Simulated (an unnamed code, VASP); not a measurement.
**YCo4B: VASP beside the unnamed code**

One calculation is typed for both programs; each brings its own data sets and cutoff. How far apart do they land?

Main program and level: unnamed code; plane waves, with VASP 6.6.1 beside it; single point at PBE.

In doubt: warnings of the run leave room for a lower electronic state, so energies may not be the lowest and differences between runs may mislead.

### Step 1. The starting structure

The structure is hexagonal, space group P6/mmm (No. 191). The conventional cell has a = 5.020 Å, b = 5.020 Å, c = 6.893 Å, α = 90.00°, β = 90.00°, γ = 120.00°. Nearest to Y lie 6 B at 2.90 Å and 12 Co at 2.92 Å. Nearest to Y lie 18 Co at 2.90 to 3.18 Å. Co has 9 Co at 2.43 to 2.90 Å and 3 Y at 2.90 Å nearest. Co has 2 B at 2.08 Å and 7 Co at 2.43 to 2.99 Å and 4 Y at 2.92 to 3.18 Å nearest. Nearest to B lie 6 Co at 2.08 Å and 3 Y at 2.90 Å and 3 B at 2.90 Å. Farther neighbours are not listed.

Structure file:

```cif
data_structure
_symmetry_space_group_name_H-M 'P6/mmm'
_symmetry_Int_Tables_number 191
_cell_length_a 5.0200
_cell_length_b 5.0200
_cell_length_c 6.8930
_cell_angle_alpha 90.000
_cell_angle_beta 90.000
_cell_angle_gamma 120.000
_cell_volume 150.43
loop_
_atom_site_label
_atom_site_type_symbol
_atom_site_symmetry_multiplicity
_atom_site_Wyckoff_symbol
_atom_site_fract_x
_atom_site_fract_y
_atom_site_fract_z
_atom_site_occupancy
Y1 Y 1 b 0.00000 0.00000 0.50000 1
Y2 Y 1 a 0.00000 0.00000 0.00000 1
Co1 Co 2 c 0.33333 0.66667 0.00000 1
Co2 Co 6 i 0.50000 0.00000 0.28300 1
B1 B 2 d 0.33333 0.66667 0.50000 1
```

### Step 2. VASP: single point, PBE

A single point gives forces, pressure and levels at one fixed geometry, so differences don't come from the geometry; what else differs is listed under the comparison.

Lines of VASP's logs that name or quote its potential files are left out.

The input, INCAR:

```
SYSTEM = YCo4B
PREC = Normal
ENCUT = 390
EDIFF = 1E-06
NELM = 150
ISMEAR = -1
SIGMA = 0.05
LREAL = .FALSE.
ALGO = Normal
GGA = PE
NBANDS = 76
ISPIN = 2
MAGMOM = 0 0 2 -2 -2 2 -2 2 -2 2 0 0
LASPH = .TRUE.
LMAXMIX = 4
LORBIT = 11
LWAVE = .FALSE.
LCHARG = .FALSE.
KPAR = 4
AMIX = 0.2
BMIX = 1E-04
AMIX_MAG = 0.8
BMIX_MAG = 1E-04
```

The input, POSCAR:

```
YCo4B
1.0
    5.0200000000      0.0000000000      0.0000000000
   -2.5100000000      4.3474475270      0.0000000000
    0.0000000000      0.0000000000      6.8930000000
Y Co B
2 8 2
Direct
    0.0000000000      0.0000000000      0.5000000000
    0.0000000000      0.0000000000      0.0000000000
    0.3333333333      0.6666666667      0.0000000000
    0.6666666667      0.3333333333      0.0000000000
    0.5000000000      0.0000000000      0.2830000000
    0.5000000000      0.5000000000      0.2830000000
    0.0000000000      0.5000000000      0.2830000000
    0.0000000000      0.5000000000      0.7170000000
    0.5000000000      0.5000000000      0.7170000000
    0.5000000000      0.0000000000      0.7170000000
    0.3333333333      0.6666666667      0.5000000000
    0.6666666667      0.3333333333      0.5000000000
```

The input, KPOINTS:

```
Automatic mesh
0
Gamma
10 10 8
0 0 0
```

Potentials, in the order of the species: Y_sv, Co and B (PBE family, release 64).

Run with:

```console
> mpirun -np 4 vasp_std
```

Numbers of over 12 decimals in the logs are rounded to 6 here.

The program printed:

```text
[banner, memory and clock lines left out]
running    4 mpi-ranks, on    1 nodes
 distrk:  each k-point on    1 cores,    4 groups
 distr:  one band on    1 cores,    1 groups

 POSCAR found type information on POSCAR Y CoB
 POSCAR found :  3 types and      12 ions
 LDA part: xc-table for (Slater+PW92), standard interpolation
 POSCAR, INCAR and KPOINTS ok, starting setup
 FFT: planning ... GRIDC
 FFT: planning ... GRID_SOFT
 FFT: planning ... GRID
 WAVECAR not read
 entering main loop
       N       E                     dE             d eps       ncg     rms          rms(c)
DAV:   1     0.754542164634E+03    0.75454E+03   -0.34277E+04 69008   0.130E+03
DAV:   2    -0.150349580239E+02   -0.76958E+03   -0.72196E+03 69012   0.349E+02
DAV:   3    -0.952350444150E+02   -0.80200E+02   -0.71281E+02 77564   0.127E+02
DAV:   4    -0.101264113932E+03   -0.60291E+01   -0.59273E+01110060   0.290E+01
DAV:   5    -0.101475563687E+03   -0.21145E+00   -0.21045E+00101392   0.470E+00    0.740E+01
DAV:   6    -0.951888523600E+02    0.62867E+01   -0.69405E+01 89012   0.844E+01    0.423E+01
DAV:   7    -0.109045880874E+03   -0.13857E+02   -0.47536E+01 88948   0.123E+02    0.706E+01
DAV:   8    -0.881890004944E+02    0.20857E+02   -0.45585E+01 97684   0.516E+01    0.351E+01
DAV:   9    -0.924418036944E+02   -0.42528E+01   -0.17116E+01100608   0.558E+01    0.482E+01
DAV:  10    -0.863719386385E+02    0.60699E+01   -0.19429E+01103500   0.372E+01    0.243E+01
DAV:  11    -0.858681860647E+02    0.50375E+00   -0.33402E+00 95088   0.165E+01    0.143E+01
DAV:  12    -0.858224297218E+02    0.45756E-01   -0.90479E-01108952   0.895E+00    0.425E+00
DAV:  13    -0.858087577992E+02    0.13672E-01   -0.38956E-01 93160   0.397E+00    0.311E+00
DAV:  14    -0.858062476574E+02    0.25101E-02   -0.72386E-02 96008   0.294E+00    0.208E+00
[...]
DAV:  21    -0.858009068579E+02   -0.44652E-04   -0.20424E-04103820   0.108E-01    0.102E-01
DAV:  22    -0.858010478940E+02   -0.14104E-03   -0.35905E-04 97644   0.204E-01    0.750E-02
DAV:  23    -0.858011470885E+02   -0.99195E-04   -0.48759E-04105212   0.218E-01    0.467E-02
DAV:  24    -0.858011890133E+02   -0.41925E-04   -0.20819E-04102792   0.127E-01    0.328E-02
DAV:  25    -0.858012005838E+02   -0.11571E-04   -0.52710E-05100596   0.616E-02    0.260E-02
DAV:  26    -0.858012114722E+02   -0.10888E-04   -0.11286E-04105268   0.109E-01    0.168E-02
DAV:  27    -0.858012130702E+02   -0.15980E-05   -0.22839E-05 98276   0.333E-02    0.110E-02
DAV:  28    -0.858012130179E+02    0.52225E-07   -0.30126E-06 43688   0.138E-02
   1 F= -.85801213E+02 E0= -.85736689E+02  d E =-.129049E+00  mag=    -0.0000
```

OUTCAR, selected parts (step 2):

```text
ion  position               nearest neighbor table
   1  0.000  0.000  0.500-  11 2.90  12 2.90  12 2.90  11 2.90  12 2.90  11 2.90   5 2.92   5 2.92
                            10 2.92  10 2.92   7 2.92   8 2.92   9 2.92   6 2.92   7 2.92   8 2.92
   2  0.000  0.000  0.000-   3 2.90   4 2.90   4 2.90   3 2.90   4 2.90   3 2.90   5 3.18  10 3.18
                             5 3.18  10 3.18   7 3.18   7 3.18   8 3.18   8 3.18   9 3.18   6 3.18
   3  0.333  0.667  0.000-   7 2.43   8 2.43   5 2.43  10 2.43   9 2.43   6 2.43   4 2.90   2 2.90
                             4 2.90   2 2.90   2 2.90   4 2.90
   4  0.667  0.333  0.000-   7 2.43   8 2.43   5 2.43  10 2.43   9 2.43   6 2.43   3 2.90   2 2.90
                             3 2.90   2 2.90   2 2.90   3 2.90
   5  0.500  0.000  0.283-  11 2.08  12 2.08   3 2.43   4 2.43   6 2.51   7 2.51   6 2.51   7 2.51
                             1 2.92   1 2.92  10 2.99   2 3.18   2 3.18
   6  0.500  0.500  0.283-  11 2.08  12 2.08   3 2.43   4 2.43   7 2.51   7 2.51   5 2.51   5 2.51
                             1 2.92   1 2.92   9 2.99   2 3.18   2 3.18
   7  0.000  0.500  0.283-  11 2.08  12 2.08   3 2.43   4 2.43   6 2.51   6 2.51   5 2.51   5 2.51
                             1 2.92   1 2.92   8 2.99   2 3.18   2 3.18
   8  0.000  0.500  0.717-  11 2.08  12 2.08   3 2.43   4 2.43   9 2.51   9 2.51  10 2.51  10 2.51
                             1 2.92   1 2.92   7 2.99   2 3.18   2 3.18
   9  0.500  0.500  0.717-  11 2.08  12 2.08   3 2.43   4 2.43   8 2.51   8 2.51  10 2.51  10 2.51
                             1 2.92   1 2.92   6 2.99   2 3.18   2 3.18
  10  0.500  0.000  0.717-  11 2.08  12 2.08   3 2.43   4 2.43   8 2.51   9 2.51   9 2.51   8 2.51
                             1 2.92   1 2.92   5 2.99   2 3.18   2 3.18
  11  0.333  0.667  0.500-   7 2.08   8 2.08   5 2.08  10 2.08   9 2.08   6 2.08   1 2.90   1 2.90
                             1 2.90
  12  0.667  0.333  0.500-   7 2.08   8 2.08   5 2.08  10 2.08   9 2.08   6 2.08   1 2.90   1 2.90
                             1 2.90

  LATTYP: Found a hexagonal cell.
 ALAT       =     5.0200000000
 C/A-ratio  =     1.3731075697

 Subroutine GETGRP returns: Found 24 space group operations
 (whereof 24 operations were pure point group operations)

The static configuration has the point symmetry D_6h.

 Found    227 irreducible k-points:

   k-points           NKPTS =    227   k-points in BZ     NKDIM =    227   number of bands    NBANDS=     76

   dimension x,y,z NGX =    24 NGY =   24 NGZ =   36
   dimension x,y,z NGXF=    48 NGYF=   48 NGZF=   72

   ENCUT  =  390.0 eV  28.66 Ry    5.35 a.u.   8.08  8.08 11.10*2*pi/ulx,y,z

   NELECT =     100.0000    total number of electrons

 k-points in reciprocal lattice and weights: Automatic mesh
   0.00000000  0.00000000  0.00000000       0.001
   0.10000000 -0.00000000  0.00000000       0.005
  -0.10000000  0.10000000  0.00000000       0.003
   0.20000000 -0.00000000  0.00000000       0.005
  -0.20000000  0.20000000  0.00000000       0.003
   0.30000000 -0.00000000  0.00000000       0.005
  -0.30000000  0.30000000  0.00000000       0.003
   0.40000000 -0.00000000  0.00000000       0.005
  -0.40000000  0.40000000  0.00000000       0.003
[...]
0.30000000  0.30000000  0.50000000       0.003
  -0.30000000 -0.40000000  0.50000000       0.005

 average (electrostatic) potential at core
       1 -31.9819       2 -32.2213       3 -80.7244       4 -80.7244       5 -80.4997
       6 -80.4998       7 -80.4997       8 -80.4997       9 -80.4998      10 -80.4997
      11 -24.6872      12 -24.6872

 E-fermi :   7.7004

 spin component 1
 k-point     1 :       0.0000    0.0000    0.0000
  band No.  band energies     occupation
    ...
     44       7.3292      0.99940
     45       7.3292      0.99940
     46       7.3471      0.99915
     47       7.3471      0.99915
     48       7.3793      0.99838
     49       7.7298      0.35712
     50       7.7298      0.35711
     51       7.9551      0.00609
     52       7.9552      0.00609
     53       8.1560      0.00011
    ...

 k-point     2 :       0.1000   -0.0000    0.0000
  band No.  band energies     occupation
    ...
     44       7.2507      0.99988
     45       7.2997      0.99967
     46       7.3604      0.99889
     47       7.4617      0.99162
     48       7.5414      0.96006
     49       7.7144      0.43050
     50       7.8388      0.05910
     51       7.9318      0.00968
     52       7.9814      0.00361
     53       8.1402      0.00015
    ...

 k-point     3 :      -0.1000    0.1000    0.0000
  band No.  band energies     occupation
    ...
     44       7.2507      0.99988
     45       7.2997      0.99967
     46       7.3604      0.99889
     47       7.4617      0.99162
     48       7.5414      0.96007
     49       7.7144      0.43052
     50       7.8388      0.05910
     51       7.9318      0.00968
     52       7.9814      0.00361
     53       8.1402      0.00015
    ...

 k-point     4 :       0.2000   -0.0000    0.0000
  band No.  band energies     occupation
    ...
     45       7.2380      0.99990
     46       7.3145      0.99956
     47       7.4776      0.98852
     48       7.5001      0.98213
     49       7.6270      0.81291
     50       7.7509      0.26712
     51       7.8763      0.02881
     52       8.0305      0.00135
     53       8.1368      0.00016
     54       8.2471      0.00002
    ...

 k-point     5 :      -0.2000    0.2000    0.0000
  band No.  band energies     occupation
    ...
     45       7.2381      0.99990
     46       7.3145      0.99956
     47       7.4776      0.98852
     48       7.5000      0.98214
     49       7.6269      0.81294
     50       7.7509      0.26713
     51       7.8763      0.02880
     52       8.0305      0.00136
     53       8.1368      0.00016
     54       8.2472      0.00002
    ...

 k-point     6 :       0.3000   -0.0000    0.0000
  band No.  band energies     occupation
    ...
     46       7.2639      0.99984
     47       7.4081      0.99712
     48       7.4267      0.99582
     49       7.4994      0.98236
     50       7.5737      0.92649
     51       7.8303      0.06923
     52       8.0095      0.00206
     53       8.0408      0.00110
     54       8.1718      0.00008
     55       8.2447      0.00002
    ...

  Total       -5.3056412     -5.3040199     -4.8346525      0.0014041     -0.0000970      0.0001682
  in kB      -56.5069826    -56.4897144    -51.4907834      0.0149546     -0.0010331      0.0017919
  external PRESSURE =     -54.8291601 kB  Pullay stress =       0.0000000 kB

  energy-cutoff  :      390.00
  volume of cell :      150.43
      direct lattice vectors                 reciprocal lattice vectors
     5.020000000  0.000000000  0.000000000     0.199203187  0.115010014  0.000000000
    -2.510000000  4.347447527  0.000000000     0.000000000  0.230020028  0.000000000
     0.000000000  0.000000000  6.893000000     0.000000000  0.000000000  0.145074713

 POSITION                                       TOTAL-FORCE (eV/Angst)
 -----------------------------------------------------------------------------------
      0.00000      0.00000      3.44650         0.000000      0.000000     -0.000000
      0.00000      0.00000      0.00000         0.000000      0.000000     -0.000000
     -0.00000      2.89830      0.00000        -0.000015      0.000009      0.000104
      2.51000      1.44915      0.00000         0.000015     -0.000009     -0.000104
      2.51000      0.00000      1.95072        -0.000001     -0.000003      0.264142
      1.25500      2.17372      1.95072         0.000016     -0.000009      0.264151
     -1.25500      2.17372      1.95072         0.000002      0.000003      0.264142
     -1.25500      2.17372      4.94228        -0.000002     -0.000003     -0.264142
      1.25500      2.17372      4.94228        -0.000016      0.000009     -0.264151
      2.51000      0.00000      4.94228         0.000001      0.000003     -0.264142
     -0.00000      2.89830      3.44650         0.000038     -0.000022      0.000010
      2.51000      1.44915      3.44650        -0.000038      0.000022     -0.000010
 -----------------------------------------------------------------------------------
    total drift:                                0.000000      0.000000      0.000000

  FREE ENERGIE OF THE ION-ELECTRON SYSTEM (eV)
  ---------------------------------------------------
  free  energy   TOTEN  =       -85.8012130179 eV

  energy  without entropy=      -85.6721641902  energy(sigma->0) =      -85.73668860

 total charge
# of ion       s       p       d       f       tot
--------------------------------------------------
    1        2.226   6.450   1.081   0.067   9.825
    2        2.224   6.401   0.993   0.047   9.665
    3        0.500   0.451   7.244   0.000   8.194
    4        0.500   0.451   7.244   0.000   8.194
    5        0.497   0.529   7.357   0.000   8.382
    6        0.497   0.529   7.357   0.000   8.382
    7        0.497   0.529   7.357   0.000   8.382
    8        0.497   0.529   7.357   0.000   8.382
    9        0.497   0.529   7.357   0.000   8.382
   10        0.497   0.529   7.357   0.000   8.382
   11        0.720   1.076   0.000   0.000   1.796
   12        0.720   1.076   0.000   0.000   1.796
--------------------------------------------------
tot          9.873  19.075  60.701   0.114  89.763

 magnetization (x)
# of ion       s       p       d       f       tot
--------------------------------------------------
    1        0.000   0.000   0.000   0.000   0.000
    2        0.000   0.000   0.000   0.000   0.000
    3        0.000  -0.011  -1.300   0.000  -1.311
    4       -0.000   0.011   1.300   0.000   1.311
    5        0.000   0.000  -0.000   0.000  -0.000
    6        0.000   0.000  -0.000   0.000  -0.000
    7        0.000   0.000  -0.000   0.000  -0.000
    8       -0.000  -0.000   0.000   0.000   0.000
    9       -0.000  -0.000   0.000   0.000   0.000
   10       -0.000  -0.000   0.000   0.000   0.000
   11       -0.002   0.010   0.000   0.000   0.008
   12        0.002  -0.010   0.000   0.000  -0.008
--------------------------------------------------
tot          0.000   0.000   0.000   0.000   0.000

[... 1 further part left out ...]
```

The run ends at a pressure of -5.48 GPa, with forces up to 0.26 eV/Å.

(Part 1 of 2 ends here.)

[Lines on the potential files, build, host, timing and source positions are cut from VASP's logs without a mark.]

[Logs are printed without paths, hosts, clocks, repeated set-up lines and the standing remarks that a program may print on its own settings, such as how far it seeks lower states.]

[Hosts, paths, dates, database ids (printed as entryN), source tags and the programs' standing remarks are cut or masked in the printed files.]
